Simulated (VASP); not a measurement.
Wanted: the native input for a VASP 6.6.1 run.

```yaml
Task: electric field gradients
Functional: PBEsol
Potentials_or_basis: VASP PAW PBE potentials, release 64 (Ga_d, Ir)
Cutoff: 520 eV
k_mesh: 12 × 12 × 12
Occupations: fermi-dirac, width 0.05 eV
Spin: no spin polarisation
Dipole_correction: no
Further_INCAR_settings: ALGO = Normal; EDIFF = 1e-08; NBANDS = 18
```

The structure of GaIr lies in POSCAR:

```
GaIr
1.0
    3.0040000000      0.0300400000      0.0300400000
    0.0300400000      3.0040000000      0.0300400000
    0.0300400000      0.0300400000      3.0040000000
Ga Ir
1 1
Direct
    0.0000000000      0.0000000000      0.0000000000
    0.5000000000      0.5000000000      0.5000000000
```

This cell differs from its parent crystal: equal xy, yz and zx shear strains of +2 %.

These files were run (other wordings do the same):

INCAR

```
SYSTEM = GaIr
  PREC = Accurate
  ENCUT = 520
  EDIFF = 1E-8
  ISMEAR = -1
  SIGMA = 0.05
  LREAL = .False.
  LASPH = .True.
  NELM = 100
  ALGO = Normal
  ISIF = 2
  LWAVE = .False.
  LCHARG = .False.
  GGA = PS
  LEFG = .True.
  NBANDS = 18
```

KPOINTS

```
Automatic mesh
0
Gamma
  12 12 12
  0 0 0
```

Potentials or basis: VASP PAW PBE potentials, release 64 (Ga_d, Ir).

Command:

```bash
$ cat potpaw_PBE.64/Ga_d/POTCAR potpaw_PBE.64/Ir/POTCAR > POTCAR
$ mpirun -np 1 vasp_std > vasp.out
```

It gave:

```json
{"Pressure": "4.9 GPa", "Band gap on the k mesh": "zero (bands 11 and 12 overlap by 0.85 eV)", "Largest electric field gradient by atom": "Ga +19.2; Ir +24.0 V/Å²"}
```

Caveat: the cell differs from its parent crystal (equal xy, yz and zx shear strains of +2 %); the cell stands under pressure; without QUAD_EFG the Cq values of the log hold for a quadrupole moment of 1 mb, not for the nuclei; the PAW data sets were made with another functional, which shifts forces and pressure a little; spin-orbit coupling is left out, which moves the levels of the heavy elements.

Wall time 38 s on 1 thread of Intel Xeon 8259CL, with other jobs on the host, peak memory 0.22 GiB.
